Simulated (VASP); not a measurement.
# TiNbB4 (P6/mmm) in VASP: single point with PBEsol

Aim: the single point of TiNbB4 with PBEsol.

All numbers are computed with VASP 6.6.1; they aren't measurements. Logs are shortened: lines on timing, memory, paths and dates and some standing lists are left out, and cuts for length are marked.

**1. The cell of the first run**

It takes space group P6/mmm (No. 191, hexagonal). Conventional cell: a = 3.071 Å, b = 3.071 Å, c = 6.565 Å, α = 90.00°, β = 90.00°, γ = 120.00°. Ti (site symmetry 6/mmm) has 12 B at 2.38 Å and 6 Ti at 3.07 Å within 3.1 Å. Within 3.3 Å of Nb (site symmetry 6/mmm) lie 12 B at 2.46 Å and 6 Nb at 3.07 Å and 2 Ti at 3.28 Å. Within 2.5 Å of B (site symmetry 3m) lie 3 B at 1.77 Å and 3 Ti at 2.38 Å and 3 Nb at 2.46 Å.

**2. Single point, PBEsol**

Contents of INCAR:

```
SYSTEM = TiNbB4
ALGO = Normal ; EDIFF = 1E-6
ENCUT = 500 ; GGA = PS
GGA_COMPAT = .False. ; ISIF = 2
ISMEAR = -1 ; LASPH = .True.
LCHARG = .True. ; LELF = .True.
LREAL = .False. ; LVHAR = .True.
LWAVE = .False. ; NBANDS = 28
NELM = 120 ; PREC = Accurate
SIGMA = 0.05
```

Contents of KPOINTS:

```
k-points
0
Gamma
  9 9 4
  0 0 0
```

Contents of POSCAR:

```
TiNbB4
1.0
    3.0710609200      0.0000000000      0.0000000000
   -1.5355304600      2.6596167800      0.0000000000
    0.0000000000      0.0000000000      6.5652921300
Ti Nb B
1 1 4
Direct
    0.0000000000      0.0000000000      0.5000000000
    0.0000000000      0.0000000000      0.0000000000
    0.3333333333      0.6666666667      0.7407687500
    0.3333333333      0.6666666667      0.2592312500
    0.6666666667      0.3333333333      0.7407687500
    0.6666666667      0.3333333333      0.2592312500
```

Potentials or basis: VASP PAW PBE potentials, release 64 (Ti_sv, Nb_sv, B).

Launch:

```bash
$ cat potpaw_PBE.64/Ti_sv/POTCAR potpaw_PBE.64/Nb_sv/POTCAR potpaw_PBE.64/B/POTCAR > POTCAR
$ mpirun -np 1 vasp_std > vasp.out
```

OUTCAR:

```text
SYSTEM = TiNbB4
   EDIFF = 1E-6
   ENCUT = 500
   GGA = PS
   ISIF = 2
   ISMEAR = -1
   LASPH = .True.
   LREAL = .False.
   NELM = 120
   PREC = Accurate

 ion  position               nearest neighbor table
   1  0.000  0.000  0.500-   3 2.38   4 2.38   5 2.38   6 2.38   5 2.38   6 2.38   3 2.38   4 2.38
                             5 2.38   6 2.38   3 2.38   4 2.38
   2  0.000  0.000  0.000-   3 2.46   4 2.46   5 2.46   6 2.46   5 2.46   6 2.46   3 2.46   4 2.46
                             5 2.46   6 2.46   3 2.46   4 2.46
   3  0.333  0.667  0.741-   5 1.77   5 1.77   5 1.77   1 2.38   1 2.38   1 2.38   2 2.46   2 2.46
                             2 2.46
   4  0.333  0.667  0.259-   6 1.77   6 1.77   6 1.77   1 2.38   1 2.38   1 2.38   2 2.46   2 2.46
                             2 2.46
   5  0.667  0.333  0.741-   3 1.77   3 1.77   3 1.77   1 2.38   1 2.38   1 2.38   2 2.46   2 2.46
                             2 2.46
   6  0.667  0.333  0.259-   4 1.77   4 1.77   4 1.77   1 2.38   1 2.38   1 2.38   2 2.46   2 2.46
                             2 2.46

  LATTYP: Found a hexagonal cell.
 ALAT       =     3.0710609200
 C/A-ratio  =     2.1377928674

  Lattice vectors:

 A1 = (   3.0710609200,   0.0000000000,   0.0000000000)
 A2 = (  -1.5355304600,   2.6596167800,   0.0000000000)
 A3 = (   0.0000000000,   0.0000000000,   6.5652921300)

Analysis of symmetry for initial positions (statically):
=====================================================================
 Subroutine PRICEL returns:
 Original cell was already a primitive cell.

 Routine SETGRP: Setting up the symmetry group for a
 hexagonal supercell.

 Subroutine GETGRP returns: Found 24 space group operations
 (whereof 24 operations were pure point group operations)
 out of a pool of 24 trial point group operations.

The static configuration has the point symmetry D_6h.

Analysis of symmetry for dynamics (positions and initial velocities):
=====================================================================
 Subroutine PRICEL returns:
 Original cell was already a primitive cell.

 Routine SETGRP: Setting up the symmetry group for a
 hexagonal supercell.

 Subroutine GETGRP returns: Found 24 space group operations
 (whereof 24 operations were pure point group operations)
 out of a pool of 24 trial point group operations.

The dynamic configuration has the point symmetry D_6h.

 Subroutine INISYM returns: Found 24 space group operations
 (whereof 24 operations are pure point group operations),
 and found     1 'primitive' translations

[... 92 lines left out ...]
 SYSTEM =  TiNbB4
   PREC   = accura    normal or accurate (medium, high low for compatibility)
   ISTART =      0    job   : 0-new  1-cont  2-samecut
   ICHARG =      2    charge: 1-file 2-atom 10-const
   ISPIN  =      1    spin polarized calculation?
   LNONCOLLINEAR =      F non collinear calculations
   LSORBIT =      F    spin-orbit coupling
   LASPH  =      T    aspherical Exc in radial PAW
   ENCUT  =  500.0 eV  36.75 Ry    6.06 a.u.   5.60  5.60 11.97*2*pi/ulx,y,z
   NELM   =    120;   NELMIN=  2; NELMDL= -5     # of ELM steps
   EDIFF  = 0.1E-05   stopping-criterion for ELM
   LREAL  =      F    real-space projection
[... 7 lines left out ...]
   TEBEG  =    0.0;   TEEND  =   0.0 temperature during run
   PSTRESS=    0.0 pullay stress
   NELECT =      37.0000    total number of electrons
   NUPDOWN=      -1.0000    fix difference up-down
   EMIN   =  10.00;   EMAX   =-10.00  energy-range for DOS
   EFERMI =   0.00;   METHOD = LEGACY
   ISMEAR =    -1;   SIGMA  =   0.05  broadening in eV -4-tet -1-fermi 0-gaus
   EFERMI_NEDOS =   21; number of points for ismear=-14 and -15
   IALGO  =     38    algorithm
   IMIX   =      4    mixing-type and parameters
     AMIX     =   0.40;   BMIX     =  1.00
     AMIX_MAG =   1.60;   BMIX_MAG =  1.00
  volume/ion in A,a.u.               =       8.94        60.31
  Fermi-wavevector in a.u.,A,eV,Ry     =   1.446621  2.733718 28.473096  2.092714
  Thomas-Fermi vector in A             =   2.564669
   LORBIT       =      0    0 simple, 1 ext, 2 COOP (PROOUT), +10 PAW based schemes
   GGA     = PS    functional components
   LHFCALC =     F    Hartree Fock is set to
   AEXX    =    0.0000 exact exchange contribution
   IVDW    =     0    specifies the selected vdW correction
   LEPSILON=     F    determine dielectric tensor
   LRPA    =     F    only Hartree local field effects (RPA)
 non-spin polarized calculation
  energy-cutoff  :      500.00
  volume of cell :       53.62
 maximum number of plane-waves:      1391
 NGX is ok and might be reduce to    24
   NGX = 11   NGY = 11   NGZ = 23

 number of electron      37.0000001 magnetization

 Free energy of the ion-electron system (eV)
  ---------------------------------------------------
  ext. energy  EPLUGINS =         0.00000000
  ---------------------------------------------------
  free energy    TOTEN  =       -53.26770015 eV

  energy without entropy =      -53.25444942  energy(sigma->0) =      -53.26107478

 E-fermi :  11.3146     XC(G=0): -13.0001

 val. band max:       11.2748093882   @ k =   0.1111   0.1111   0.2500
 cond. band min:      11.3193925465   @ k =   0.0000   0.0000   0.5000
 fundamental gap:      0.0445831583
 Fermi energy:        11.3145813452

 k-point     1 :       0.0000    0.0000    0.0000
  band No.  band energies     occupation
      1     -45.6909      2.00000
      2     -44.3040      2.00000
      3     -22.3017      2.00000
      4     -21.8540      2.00000
      5     -21.8540      2.00000
      6     -20.6649      2.00000
[... 733 lines left out ...]
     27      17.9921      0.00000
     28      18.0023      0.00000

 [... further k-points ...]
[... 5 lines left out ...]
  --------------------------------------------------------------------------------------
  -------------------------------------------------------------------------------------
  Total       -1.7331975     -1.7331975     -2.8114592      0.0000000      0.0000000      0.0000000
  in kB      -51.7841775    -51.7841778    -84.0002959      0.0000000      0.0000000      0.0000000
  external PRESSURE =     -62.5228837 kB  Pullay stress =       0.0000000 kB

 VOLUME and BASIS-vectors are now :
 -----------------------------------------------------------------------------
  energy-cutoff  :      500.00
  volume of cell :       53.62
      direct lattice vectors                 reciprocal lattice vectors
     3.071060920  0.000000000  0.000000000     0.325620372  0.187997009  0.000000000
    -1.535530460  2.659616780  0.000000000     0.000000000  0.375994018  0.000000000
     0.000000000  0.000000000  6.565292130     0.000000000  0.000000000  0.152316147

 POSITION                                       TOTAL-FORCE (eV/Angst)
 -----------------------------------------------------------------------------------
      0.00000      0.00000      3.28265        -0.000000      0.000000      0.000000
      0.00000      0.00000      0.00000        -0.000000      0.000000      0.000000
     -0.00000      1.77308      4.86336         0.000000      0.000000      0.106487
     -0.00000      1.77308      1.70193         0.000000     -0.000000     -0.106487
      1.53553      0.88654      4.86336        -0.000000      0.000000      0.106487
      1.53553      0.88654      1.70193        -0.000000     -0.000000     -0.106487
 -----------------------------------------------------------------------------------
    total drift:                                0.000000      0.000000      0.000000

  FREE ENERGIE OF THE ION-ELECTRON SYSTEM (eV)
  ---------------------------------------------------
  free  energy   TOTEN  =       -53.2677001488 eV

  energy  without entropy=      -53.2544494197  energy(sigma->0) =      -53.26107478
```

OSZICAR:

```text
N       E                     dE             d eps       ncg     rms          rms(c)
DAV:   1     0.364683772948E+03    0.36468E+03   -0.17516E+04  2016   0.140E+03
DAV:   2    -0.218841704975E+02   -0.38657E+03   -0.37369E+03  2072   0.468E+02
DAV:   3    -0.586187050854E+02   -0.36735E+02   -0.35751E+02  3396   0.128E+02
DAV:   4    -0.613685282159E+02   -0.27498E+01   -0.27335E+01  3064   0.282E+01
DAV:   5    -0.614660611234E+02   -0.97533E-01   -0.97209E-01  3104   0.486E+00    0.207E+01
DAV:   6    -0.531788340299E+02    0.82872E+01   -0.32191E+01  2772   0.437E+01    0.498E+00
DAV:   7    -0.535096194270E+02   -0.33079E+00   -0.67445E+00  3072   0.181E+01    0.519E+00
DAV:   8    -0.532621207368E+02    0.24750E+00   -0.12207E+00  2800   0.807E+00    0.332E+00
DAV:   9    -0.532667858317E+02   -0.46651E-02   -0.13052E-01  2904   0.222E+00    0.901E-01
DAV:  10    -0.532678906960E+02   -0.11049E-02   -0.16687E-02  3092   0.954E-01    0.197E-01
DAV:  11    -0.532676862702E+02    0.20443E-03   -0.17856E-03  2972   0.260E-01    0.757E-02
DAV:  12    -0.532677156069E+02   -0.29337E-04   -0.36597E-04  2812   0.130E-01    0.326E-02
DAV:  13    -0.532676994248E+02    0.16182E-04   -0.94968E-05  2840   0.690E-02    0.937E-03
DAV:  14    -0.532677001488E+02   -0.72397E-06   -0.49188E-06  2508   0.174E-02
   1 F= -.53267700E+02 E0= -.53261075E+02  d E =-.132507E-01
```

stdout:

```text
POSCAR found type information on POSCAR TiNbB
 POSCAR found :  3 types and       6 ions
 scaLAPACK will be used
 -----------------------------------------------------------------------------
|                                                                             |
|                                                                             |
|     You enforced a specific xc type in the INCAR file but a different       |
|     I HOPE YOU KNOW WHAT YOU ARE DOING!                                     |
|                                                                             |
 -----------------------------------------------------------------------------

 LDA part: xc-table for (Slater+PW92), standard interpolation
 POSCAR, INCAR and KPOINTS ok, starting setup
 FFT: planning ... GRIDC
 FFT: planning ... GRID_SOFT
 FFT: planning ... GRID
 WAVECAR not read
 entering main loop
```

Wall time 37 s (1 thread of Intel Xeon 8481C, shared host); peak memory 0.2 GiB.

What came out:

```yaml
Free_energy: -53.2677 eV
Pressure: -6.3 GPa
Largest_force: 0.106 eV/Å
Band_gap_on_the_k_mesh: zero (an odd number of electrons rules out a gap without spin polarisation)
```

Forces in eV/Å, atoms in the order of the input:
```
Ti   0.000  0.000  0.000
Nb   0.000  0.000  0.000
B    0.000  0.000  0.106
B    0.000  0.000 -0.106
B    0.000  0.000  0.106
B    0.000  0.000 -0.106
```

Stress tensor (GPa, compression positive):
```
-5.18  0.00  0.00
 0.00 -5.18  0.00
 0.00  0.00 -8.40
```

Levels at points of the mesh, in eV from the Fermi level:
```
           k point  band 14  band 15  band 16  band 17  band 18  band 19  band 20  band 21  band 22  band 23
(0.00, 0.00, 0.00)    -3.50    -2.88    -1.40    -1.40    -1.10    -1.10    -0.49    -0.49     1.05     1.44
(0.00, 0.00, 0.50)    -3.15    -2.73    -2.73    -1.02    -0.35    -0.35    -0.07     0.00     0.00     1.51
```

Caveat: the cell stands under tension; the PAW data sets were made with another functional, which shifts forces and pressure a little; an odd number of electrons without spin polarisation forces a metal; a magnetic or distorted state may lie lower.

The gap in the log of VASP goes by the Fermi energy; the results here count the filled bands.